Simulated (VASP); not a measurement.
Wanted: the native input for a VASP 6.6.1 run.

```yaml
Task: single point
Functional: PBEsol
Potentials_or_basis: VASP PAW PBE potentials, release 64 (Si)
Cutoff: 520 eV
k_mesh: 15 × 15 × 8
Occupations: fermi-dirac, width 0.15 eV
Spin: no spin polarisation
Dipole_correction: no
Further_INCAR_settings: ALGO = Normal; EDIFF = 1e-07; NBANDS = 11
```

The structure of Si lies in POSCAR:

```
Si
1.0
    2.4440000000      0.0000000000      0.0000000000
   -1.2220000000      2.1165660868      0.0000000000
    0.0000000000      0.0000000000      4.1520000000
Si
2
Direct
    0.3333330000      0.6666670000      0.2500000000
    0.6666670000      0.3333330000      0.7500000000
```

This isn't the form of Si at room conditions, which is diamond.

These files were run (other wordings do the same):

INCAR

```
PREC = Accurate ; ENCUT = 520
EDIFF = 1E-7 ; ISMEAR = -1
SIGMA = 0.15 ; LREAL = False
LASPH = True ; NELM = 100
ALGO = Normal ; ISIF = 2
LWAVE = False ; LCHARG = True
GGA = PS ; LELF = True
LVHAR = True ; NBANDS = 11
```

KPOINTS

```
regular mesh
0
Gamma
  15 15 8
```

Potentials or basis: VASP PAW PBE potentials, release 64 (Si).

Launch:

```sh
$ cat potpaw_PBE.64/Si/POTCAR > POTCAR
$ mpirun -np 1 vasp_std > vasp.out
```

It gave:

```
Pressure               : 46.1 GPa
Band gap on the k mesh : zero (bands 4 and 5 overlap by 15.29 eV)
```

Caveat: the cell stands under pressure; the PAW data sets were made with another functional, which shifts forces and pressure a little.

Run time: 15 s on 1 thread of AMD EPYC 7R13 Processor (Zen 3), on a shared host, peak memory 0.11 GiB.
